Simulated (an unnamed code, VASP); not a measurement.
# AlAs: VASP beside the unnamed code, part 2 of 2

Wanted: the spread between two codes on one cell, functional and k mesh. The cell is taken from a series of runs on this material, whose earlier steps may have relaxed, scaled, displaced or heated it; both programs get it as it stands.

VASP 6.6.1 and the unnamed code.

So far: Set-up; VASP: zone-centre phonons, LDA, pair 1.

### Step 3. The unnamed code: zone-centre phonons, LDA, pair 1

Level of this step: the unnamed code beside VASP: Kohn-Sham DFT, plane waves, LDA (unnamed code).

The unnamed code runs on its PAW soft_1 files.

The same cell, functional (in two slightly different forms) and mesh now go to the unnamed code, which takes its cutoff from its data sets.

input.yaml

```yaml
crystal:
  lattice:
    - [0.0, 2.7569831089, 2.7569831089]
    - [2.7569831089, 0.0, 2.7569831089]
    - [2.7569831089, 2.7569831089, 0.0]
  atoms:
    - { symbol: Al, position: [0.0, 0.0, 0.0] }
    - { symbol: As, position: [0.75, 0.75, 0.75] }
kpoints:
  mp_grid: { grid: [12, 12, 12] }
hamiltonian:
  xc: lda
  pseudopotentials: { kind: paw, paw: { folder: soft_1 }, xc_functional: pbe }
scf:
  occupations: { method: fixed }
output:
  eigenvalues: true
phonons:
  method: dfpt
  dielectric: true
  rigid_motions: translations
```

Run with:

```
$ dft run input.yaml --threads 4 --pin off --max-ram 10240MiB --backend cpu --events-out ev --progress --plain --runs-dir out
```

Numbers of over 12 decimals in the logs are rounded to 6 here.

Log:

```text
Engine: dft, x86_64-unknown-linux-gnu
Pseudopotentials: kind: paw
Pseudopotential: Al, paw, valence charge 3, recommended cutoff 420 eV (normal), soft_1/Al.paw
Pseudopotential: As, paw, valence charge 15, recommended cutoff 420 eV (normal), soft_1/As.paw
Functional definition: SPW92
  exchange = slater_x
  correlation = pw_c
Crystal: 2 atoms, lattice volume = 41.911 Å³
Basis set: ecut = 420 eV, 869 PW (Γ), exchange–correlation on 54×54×54 points (8 copies of the dense FFT grid, shifted against one another)
Bands: 13, of which v1, the nominal top of the filled ones, is band 9 counted from 1 (8 counted from 0)
Symmetry: 24 space group operations
k-points: 280 of 1728 (irreducible under 4 space group operations, time reversal used)
Non-local potential: Al, projectors of the file, l = 0: 2, l = 1: 2, l = 2: 1
Non-local potential: As, projectors of the file, l = 0: 2, l = 1: 2, l = 2: 3, l = 3: 1
PAW form: soft (Blöchl's): semilocal exchange-correlation on the pseudo side does not see the compensation charge
PAW frozen core: Al, regenerated for the run's functional, and the local potential with it (the file was generated under x = pbe(κ = 0.804, μ = 0.219515), c = pbe(β = 0.066725))
PAW frozen core: As, regenerated for the run's functional, and the local potential with it (the file was generated under x = pbe(κ = 0.804, μ = 0.219515), c = pbe(β = 0.066725))
PAW one-centre angular grid: Al, 110 points (default); XC on 64 Gauss nodes
PAW one-centre angular grid: As, 590 points (default); XC on 64 Gauss nodes
Initial density: superposition of atomic densities (chi_scale 0.1, normalization cell, long waves kept (reshape's long-wave potential 0.00 eV rms))
Initial wavefunctions: pseudopotential atomic-orbital guess
Functional: x = slater, c = lda
SCF iter   1: F=—  HF=-5287.749917 eV  |F-HF|=—  |Δ(HF+E_count)|=         —  Δρ=4.09e-2  dr2=8.18e-1  ethr=3.10e-3  ⟨swp⟩=4.5  Hψ=18745  notcnv=0  defer=495
preconditioner: auto → none  [insulator: Δε(μ)=1.812 eV  Ē_g=10.564 eV  n_scr=14 (ndim 8)  ℏωp=16.2 eV  f_vac=0.000  ε∞_Penn≈3.4]
SCF iter   2: F=—  HF=-5287.486457 eV  |F-HF|=—  |Δ(HF+E_count)|=   2.63e-1  Δρ=1.69e-2  dr2=8.76e-2  ethr=3.10e-3  ⟨swp⟩=2.1  Hψ=6844  notcnv=0  defer=485
SCF iter   3: F=—  HF=-5287.457307 eV  |F-HF|=—  |Δ(HF+E_count)|=   2.91e-2  Δρ=4.20e-3  dr2=7.44e-3  ethr=4.87e-4  ⟨swp⟩=2.3  Hψ=6509  notcnv=0  defer=507
SCF iter   4: F=—  HF=-5287.453747 eV  |F-HF|=—  |Δ(HF+E_count)|=   3.56e-3  Δρ=9.98e-4  dr2=2.30e-4  ethr=4.13e-5  ⟨swp⟩=2.0  Hψ=6696  notcnv=0  defer=540
SCF iter   5: F=—  HF=-5287.453691 eV  |F-HF|=—  |Δ(HF+E_count)|=   5.61e-5  Δρ=1.62e-4  dr2=4.09e-6  ethr=1.28e-6  ⟨swp⟩=3.0  Hψ=5508  notcnv=0  defer=544
SCF iter   6: F=—  HF=-5287.453691 eV  |F-HF|=—  |Δ(HF+E_count)|=   1.90e-7  Δρ=2.19e-5  dr2=7.06e-8  ethr=2.27e-8  ⟨swp⟩=1.9  Hψ=4658  notcnv=0  defer=2
SCF iter   7: F=—  HF=-5287.453691 eV  |F-HF|=—  |Δ(HF+E_count)|=   2.04e-7  Δρ=6.13e-7  dr2=1.08e-10  ethr=1.00e-12  ⟨swp⟩=7.4  Hψ=25865  notcnv=0
SCF iter   8: F=-5287.453691 eV  HF=-5287.453691 eV  |F-HF|=1.82e-12  |Δ(HF+E_count)|=  1.16e-10  Δρ=5.62e-8  dr2=4.09e-13  ethr=1.00e-12  ⟨swp⟩=6.0  Hψ=15584  notcnv=0
SCF 1 converged in 8 iterations: F = -5287.453691 eV  dr2 = 4.09e-13
  greatest PAW one-centre occupation: 0.999 electrons in one spin orbital (limit 2), on the As atom at site 1 (counted from 0), in its partial waves of l = 2
NSCF: frozen V_eff on 1 k-points
DFPT response loops at Γ: preconditioner auto → none (the input reference at scf.mixing.eps_inf says where Resta's filter doesn't serve); β = 0.50; Broyden in place of MSR1
── the response to a field inside a basis, on 12×12×12 k-points: an SCF that follows is theirs, and a resumed run solves both again ──
Bands: 10, of which v1, the nominal top of the filled ones, is band 9 counted from 1 (8 counted from 0)
k-points: 182 of 1728 (irreducible under 6 space group operations, time reversal used)
Initial density: handed on by an earlier stage of this run
Initial wavefunctions: pseudopotential atomic-orbital guess (no wavefunctions were taken with the density)
Eigensolver: Dense (182 Hₖ)
SCF iter   1: F=—  HF=-5287.452628 eV  |F-HF|=—  |Δ(HF+E_count)|=         —  Δρ=7.47e-5  dr2=7.74e-7  ethr=1.00e-1
preconditioner: auto → none  [insulator: Δε(μ)=1.319 eV  Ē_g=7.968 eV  n_scr=14 (ndim 8)  ℏωp=16.2 eV  f_vac=0.000  ε∞_Penn≈5.1]
SCF iter   2: F=—  HF=-5287.452628 eV  |F-HF|=—  |Δ(HF+E_count)|=   1.46e-7  Δρ=4.15e-5  dr2=2.74e-7  ethr=4.30e-9
SCF iter   3: F=-5287.452628 eV  HF=-5287.452628 eV  |F-HF|=2.75e-8  |Δ(HF+E_count)|=   6.78e-8  Δρ=8.75e-6  dr2=2.08e-8  ethr=1.52e-9
SCF 1 converged in 3 iterations: F = -5287.452628 eV  dr2 = 2.08e-8
DFPT response loops at Γ: mixed as the last ones told, above
SCF converged after 8 iterations
Free energy (F): -5287.453691 eV
Harris-Foulkes:  -5287.453691 eV  (|F-HF|=1.82e-12)
Internal energy: -5287.453691 eV  (E = F + TS)
E sigma→0 (E₀):  -5287.453691 eV
Fermi energy:    6.732930 eV
--- Per-component energies (eV) ---
  E_band       = -263.229293
  E_kinetic    = 123.702563
  E_local      = -2324.955475  (includes V_loc(G=0)·N_el)
  E_nonlocal   = -378.582446
  E_hartree    = 1271.961021
  E_xc         = -108.913183
  E_vxc        = -105.139248  (∫ρ·V_xc dr)
  E_paw        = -2377.679647  (= ΣΔE_a)
  E_vpaw       = -122.176720  (= ΣTr[D̂ρ^β])
  E_aug_tail   = -0.000010  (compensation charges beyond the density's cutoff)
  E_ewald      = -1495.117459
  E_core_change = 2.130946  (= ΣΔE_core)
  E_smearing   = -0.000000  (= −TS)
  E_closure    = -0.000000  (closes the sum)
  Σ components = -5287.453691   (vs F -5287.453691, Δ=0.00e0)
--- Band table (eV; the first three rows and the last of 280) ---
  k-point 0: bands = [... 5 lower, -5.6327, 6.7329, 6.7329, 6.7329, 9.2177, 11.1404, 11.1404, 11.1404]
  k-point 1: bands = [... 5 lower, -5.5576, 5.9415, 6.6509, 6.6509, 9.7092, 11.2853, 11.2877, 11.2877]
  k-point 2: bands = [... 5 lower, -5.3383, 4.5548, 6.4518, 6.4518, 9.8397, 11.6005, 11.6005, 12.2166]
  k-point 279: bands = [... 5 lower, -3.3842, 1.4302, 3.2354, 3.6355, 11.0202, 12.6489, 12.7196, 12.8200]
--- Phonons (Γ-DFPT): 2 representative perturbations + reference, on 280 of 1728 k-points (Σ response iterations 7) ---
  k mesh reduced under 4 symmetry operations, with k and −k counted as one. Each operation leaves every solved perturbation unchanged. A smaller set is not considered because the run solves the response to a homogeneous field
  ASR residual: 1.153e-5 → 0.000e0 eV/Å²; symmetrization residual: 2.105e-6 eV/Å²
  ASR residual per site (eV/Å²): 7.50e-7 1.15e-5
  Γ frequencies (cm⁻¹): 0.00 0.00 0.00 384.88 384.88 384.88
  ε∞ (high-frequency dielectric tensor):
        9.146304    -0.000000    -0.000000
       -0.000000     9.146304     0.000000
       -0.000000     0.000000     9.146304
  ε⁰ (static dielectric tensor: ions relaxed, cell fixed):
       10.917423    -0.000000    -0.000000
       -0.000000    10.917423     0.000000
       -0.000000     0.000000    10.917423
  ε⁰ − ε∞ (ionic part):
        1.771119    -0.000000     0.000000
       -0.000000     1.771119     0.000000
        0.000000     0.000000     1.771119
  softest optical mode at Γ: 384.88 cm⁻¹; the repairs (sum rule, projections) moved no ω² at Γ by more than (0.41 cm⁻¹)²
  Born effective charges Z* (e; rows j = field, columns β = displacement):
    site 0:
         2.10545   -0.00000    0.00000
        -0.00000    2.10545    0.00000
         0.00000   -0.00000    2.10545
    site 1:
        -2.10545    0.00000   -0.00000
         0.00000   -2.10545   -0.00000
        -0.00000    0.00000   -2.10545
  Z* charge neutrality: 8.246e-5 e pre-enforcement
  solved inside a basis spanned on kpoints, on 12×12×12 k-points, its susceptibility summed on 16×16×16: ε∞ is read to err by 2.6e-2, Z* by 1.6e-2 e (field_mesh: kpoints solves on kpoints); Z* is corrected for what the basis lacks
  optical modes at Γ without the LO–TO term, one row a degenerate level:
      ω (cm⁻¹)  modes    IR ((D/Å)²/amu)
        384.88      3            15.4664
  optical modes at Γ + LO–TO along q̂ = [1.0000, 0.0000, 0.0000]:
      ω (cm⁻¹)  modes    IR ((D/Å)²/amu)
        384.88      2            10.3109
        420.49      1             5.1555
  optical modes at Γ + LO–TO along q̂ = [0.0000, 1.0000, 0.0000]:
      ω (cm⁻¹)  modes    IR ((D/Å)²/amu)
        384.88      2            10.3109
        420.49      1             5.1555
  optical modes at Γ + LO–TO along q̂ = [0.0000, 0.0000, 1.0000]:
      ω (cm⁻¹)  modes    IR ((D/Å)²/amu)
        384.88      2            10.3109
        420.49      1             5.1555
```

Elapsed: 27 s, on 4 threads of AMD EPYC 7B13 (Zen 3), shared host; peak memory 0.87 GiB.

The column dr2 measures how far the density is from self-consistency, as an energy; F and HF (Harris–Foulkes) agree once it is small.

### Step 4. Differences

Known differences besides the potentials themselves: the two LDA forms differ slightly; fixed occupations in the unnamed code, narrow Gaussian smearing in VASP; VASP's response is taken on the typed mesh, the unnamed code refines its own for the field response alone; the data sets hold 18 valence electrons in the unnamed code (on its PAW soft_1 files) and 8 in VASP; the cutoff is 420 eV in the unnamed code and 500 eV in VASP; VASP's log shows a relativistic correction to its local exchange, the unnamed code's none. Total energies have different zeros and are not compared.

Both answers:

| quantity | unnamed code | VASP | difference |
| --- | --- | --- | --- |
| ε∞ xx | 9.15 | 9.19 | -0.48 % |
| ε∞ yy | 9.15 | 9.19 | -0.48 % |
| ε∞ zz | 9.15 | 9.19 | -0.48 % |
| Born charge of Al1 (mean of the diagonal) (e) | 2.11 | 2.08 | +0.02 |
| Born charge of As2 (mean of the diagonal) (e) | -2.11 | -2.08 | -0.02 |
| optical mode 1 to 3 (cm⁻¹) | 384.9 | 387.7 | -0.74 % |

Modes are paired by rising frequency, not by their patterns, so a pair may set unlike modes beside each other; they are those without the splitting of longitudinal modes.

### Step 5. The unnamed code: zone-centre phonons, LDA, pair 2

Second derivatives magnify differences that forces hide, and they need a tight electronic threshold. The cell compared in this pair holds 42.80 Å³, against 41.91 Å³ for the pair before.

The cell is taken from a series of runs on this material, whose earlier steps may have relaxed, scaled, displaced or heated it; both programs get it as it stands.

input.yaml, the sections that differ from step 3:

```yaml
crystal:
  lattice:
    - [0.0, 2.7763991226, 2.7763991226]
    - [2.7763991226, 0.0, 2.7763991226]
    - [2.7763991226, 2.7763991226, 0.0]
  atoms:
    - { symbol: Al, position: [0.0, 0.0, 0.0] }
    - { symbol: As, position: [0.75, 0.75, 0.75] }
# kpoints, hamiltonian, scf, output, phonons: as in step 3
```

Log:

```text
[...]
Crystal: 2 atoms, lattice volume = 42.803 Å³
Basis set: ecut = 420 eV, 869 PW (Γ), exchange–correlation on 54×54×54 points (8 copies of the dense FFT grid, shifted against one another)
Bands: 13, of which v1, the nominal top of the filled ones, is band 9 counted from 1 (8 counted from 0)
Symmetry: 24 space group operations
k-points: 280 of 1728 (irreducible under 4 space group operations, time reversal used)
[...]
optical modes at Γ + LO–TO along q̂ = [1.0000, 0.0000, 0.0000]:
      ω (cm⁻¹)  modes    IR ((D/Å)²/amu)
[...]
optical modes at Γ + LO–TO along q̂ = [0.0000, 1.0000, 0.0000]:
      ω (cm⁻¹)  modes    IR ((D/Å)²/amu)
        375.68      2            10.4492
        411.50      1             5.2246
  optical modes at Γ + LO–TO along q̂ = [0.0000, 0.0000, 1.0000]:
      ω (cm⁻¹)  modes    IR ((D/Å)²/amu)
        375.68      2            10.4492
        411.50      1             5.2246
[key lines of the parts left out:]
SCF converged after 8 iterations
Free energy (F): -5287.477792 eV
Fermi energy:    6.493914 eV
```

Run time: 28 s. Hardware: 4 threads of AMD EPYC 7B13 (Zen 3), shared host; peak memory 0.87 GiB.

### Step 6. VASP: zone-centre phonons, LDA, pair 2

The same cell, functional (in two slightly different forms) and mesh now go to VASP, with its own data sets.

INCAR

```
SYSTEM = AlAs
PREC = Accurate
ENCUT = 500
EDIFF = 1E-08
NELM = 120
ISMEAR = 0
SIGMA = 0.01
LREAL = .FALSE.
ALGO = Normal
GGA = CA
NBANDS = 10
LORBIT = 11
LWAVE = .FALSE.
LCHARG = .FALSE.
ISIF = 2
IBRION = 8
LEPSILON = .TRUE.
LASPH = .TRUE.
GGA_COMPAT = .FALSE.
EFERMI = MIDGAP
KPAR = 2
```

POSCAR

```
AlAs
1.0
    0.0000000000      2.7763991226      2.7763991226
    2.7763991226      0.0000000000      2.7763991226
    2.7763991226      2.7763991226      0.0000000000
Al As
1 1
Direct
    0.0000000000      0.0000000000      0.0000000000
    0.7500000000      0.7500000000      0.7500000000
```

KPOINTS

```
Automatic mesh
0
Gamma
12 12 12
0 0 0
```

PAW data sets: Al and As (LDA family, release 64).

Run with:

```
$ mpirun -np 2 vasp_std
```

Log:

```text
[... set-up lines as in an earlier step ...]
 entering main loop
       N       E                     dE             d eps       ncg     rms          rms(c)
DAV:   1     0.130437054410E+02    0.13044E+02   -0.30386E+03  1448   0.588E+02
DAV:   2    -0.987540790360E+01   -0.22919E+02   -0.21758E+02  1796   0.892E+01
DAV:   3    -0.108248788300E+02   -0.94947E+00   -0.94800E+00  1846   0.191E+01
DAV:   4    -0.108303575598E+02   -0.54787E-02   -0.54783E-02  1718   0.167E+00
[...]
DAV:  11    -0.104931762117E+02   -0.12765E-05   -0.24251E-06  1754   0.952E-03    0.717E-03
DAV:  12    -0.104931758426E+02    0.36913E-06   -0.15649E-06  1544   0.513E-03    0.128E-03
DAV:  13    -0.104931758461E+02   -0.34848E-08   -0.41663E-08  1684   0.139E-03
   1 F= -.10493176E+02 E0= -.10493176E+02  d E =0.000000E+00
 Linear response reoptimize wavefunctions to high precision
DAV:   1    -0.104931758451E+02    0.99595E-09   -0.35293E-09  1564   0.290E-04
DAV:   2    -0.104931758451E+02   -0.13074E-11   -0.58321E-11   816   0.566E-05
 Linear response G [H, r] |phi>, progress :
  Direction:   1
[...]
RMM:   9    -0.591766338312E-02   -0.92611E-08    0.13378E-08  9834   0.165E-05    0.236E-06
 first order change of Fermi-energy   0.94238E+00
 force on displaced ion       1 direction 1 : -10.447   0.000   0.000
 Born effective charge ion    1 direction 1 :   2.092   0.000   0.000
 Linear response progress:
  Degree of freedom:   2/  2
       N       E                     dE             d eps       ncg     rms          rms(c)
RMM:   1    -0.460808694405E-01   -0.46081E-01    0.84048E-02 12743   0.118E+00
RMM:   2    -0.462203079794E-01   -0.13944E-03   -0.10233E-03  8935   0.200E-01    0.913E-02
RMM:   3    -0.463730617704E-01   -0.15275E-03   -0.10961E-04  9225   0.456E-02    0.514E-02
RMM:   4    -0.467726955509E-01   -0.39963E-03   -0.90081E-05  9036   0.408E-02    0.685E-03
[...]
RMM:   8    -0.467583844260E-01    0.21529E-06   -0.49445E-08  9894   0.791E-05    0.162E-05
RMM:   9    -0.467583957704E-01   -0.11344E-07    0.26009E-09  9956   0.231E-05    0.292E-06
RMM:  10    -0.467584025995E-01   -0.68291E-08   -0.50287E-09 10155   0.100E-05    0.236E-06
 first order change of Fermi-energy  -0.94215E+00
 force on displaced ion       2 direction 1 : -10.449   0.000   0.000
 Born effective charge ion    2 direction 1 :  -2.098   0.000   0.000
 Born effective charges drift removed
 Linear response finished
```

Hardware: 2 MPI ranks of Intel Xeon 6975P-C (Granite Rapids), shared host.

From OUTCAR (step 6):

```text
  Total        1.0141643      1.0141643      1.0141643     -0.0000000      0.0000000      0.0000000
  in kB       37.9614846     37.9614846     37.9614846     -0.0000000      0.0000000      0.0000000
  external PRESSURE =      37.9614846 kB  Pullay stress =       0.0000000 kB

 POSITION                                       TOTAL-FORCE (eV/Angst)
 -----------------------------------------------------------------------------------
      0.00000      0.00000      0.00000        -0.000000      0.000000      0.000000
      4.16460      4.16460      4.16460         0.000000     -0.000000     -0.000000
 -----------------------------------------------------------------------------------
    total drift:                               -0.000000     -0.000000     -0.000000

 MACROSCOPIC STATIC DIELECTRIC TENSOR (including local field effects in DFT)
 ------------------------------------------------------
           9.275542     0.000000     0.000000
           0.000000     9.275542     0.000000
          -0.000000     0.000000     9.275542
 ------------------------------------------------------

 MACROSCOPIC STATIC DIELECTRIC TENSOR IONIC CONTRIBUTION
 ------------------------------------------------------
           1.778773    -0.000000    -0.000000
          -0.000000     1.778773    -0.000000
          -0.000000    -0.000000     1.778773
 ------------------------------------------------------

[... 1 part as in an earlier step ...]

[... 1 further part left out ...]
```

### Step 7. Comparison

What differs besides the data sets and the points named for the pairs above, as far as they apply: the data sets hold 18 valence electrons in the unnamed code (on its PAW soft_1 files) and 8 in VASP. Total energies have different zeros and are not compared.

The two programs side by side:

| quantity | unnamed code | VASP | difference |
| --- | --- | --- | --- |
| ε∞ xx | 9.23 | 9.28 | -0.47 % |
| ε∞ yy | 9.23 | 9.28 | -0.47 % |
| ε∞ zz | 9.23 | 9.28 | -0.47 % |
| Born charge of Al1 (mean of the diagonal) (e) | 2.12 | 2.10 | +0.02 |
| Born charge of As2 (mean of the diagonal) (e) | -2.12 | -2.10 | -0.02 |
| optical mode 1 to 3 (cm⁻¹) | 375.7 | 378.4 | -0.73 % |

Modes are paired by rising frequency, not by their patterns, so a pair may set unlike modes beside each other; they are those without the splitting of longitudinal modes.

### Step 8. Results

```yaml
r_m_s_difference_of_the_optical_zone_centre_modes_each_program_s_sorted_by_frequency_zone_centre_phonons_lda_pair_1: 2.9 cm⁻¹
difference_in_optical_mode_1_to_3_zone_centre_phonons_lda_pair_1: -0.7 %
r_m_s_difference_of_the_optical_zone_centre_modes_each_program_s_sorted_by_frequency_zone_centre_phonons_lda_pair_2: 2.8 cm⁻¹
difference_in_optical_mode_1_to_3_zone_centre_phonons_lda_pair_2: -0.7 %
```

The r.m.s. difference of the optical zone-centre modes, each program's sorted by frequency is 2.9 cm⁻¹ (zone-centre phonons, LDA, pair 1). The data sets hold unlike numbers of valence electrons (18 in the unnamed code and 8 in VASP), so part of the differences may come from the potentials. Among the rows given in per cent, the largest difference of the zone-centre phonons, LDA, pair 1 pair is in optical mode 1 to 3, -0.7 %. Among the rows given in per cent, the largest difference of the zone-centre phonons, LDA, pair 2 pair is in optical mode 1 to 3, -0.7 %. Such differences can come from data sets, numerical settings and the points named under the comparisons, not from the functional's error against experiment.

[Lines on the potential files, build, host, timing and source positions are cut from VASP's logs without a mark.]

[Logs are printed without paths, hosts, clocks, repeated set-up lines and the standing remarks that a program may print on its own settings, such as how far it seeks lower states.]

[Hosts, paths, dates, database ids (printed as entryN), source tags and the programs' standing remarks are cut or masked in the printed files.]

[VASP runs that did not converge can be left out without a line of their own.]
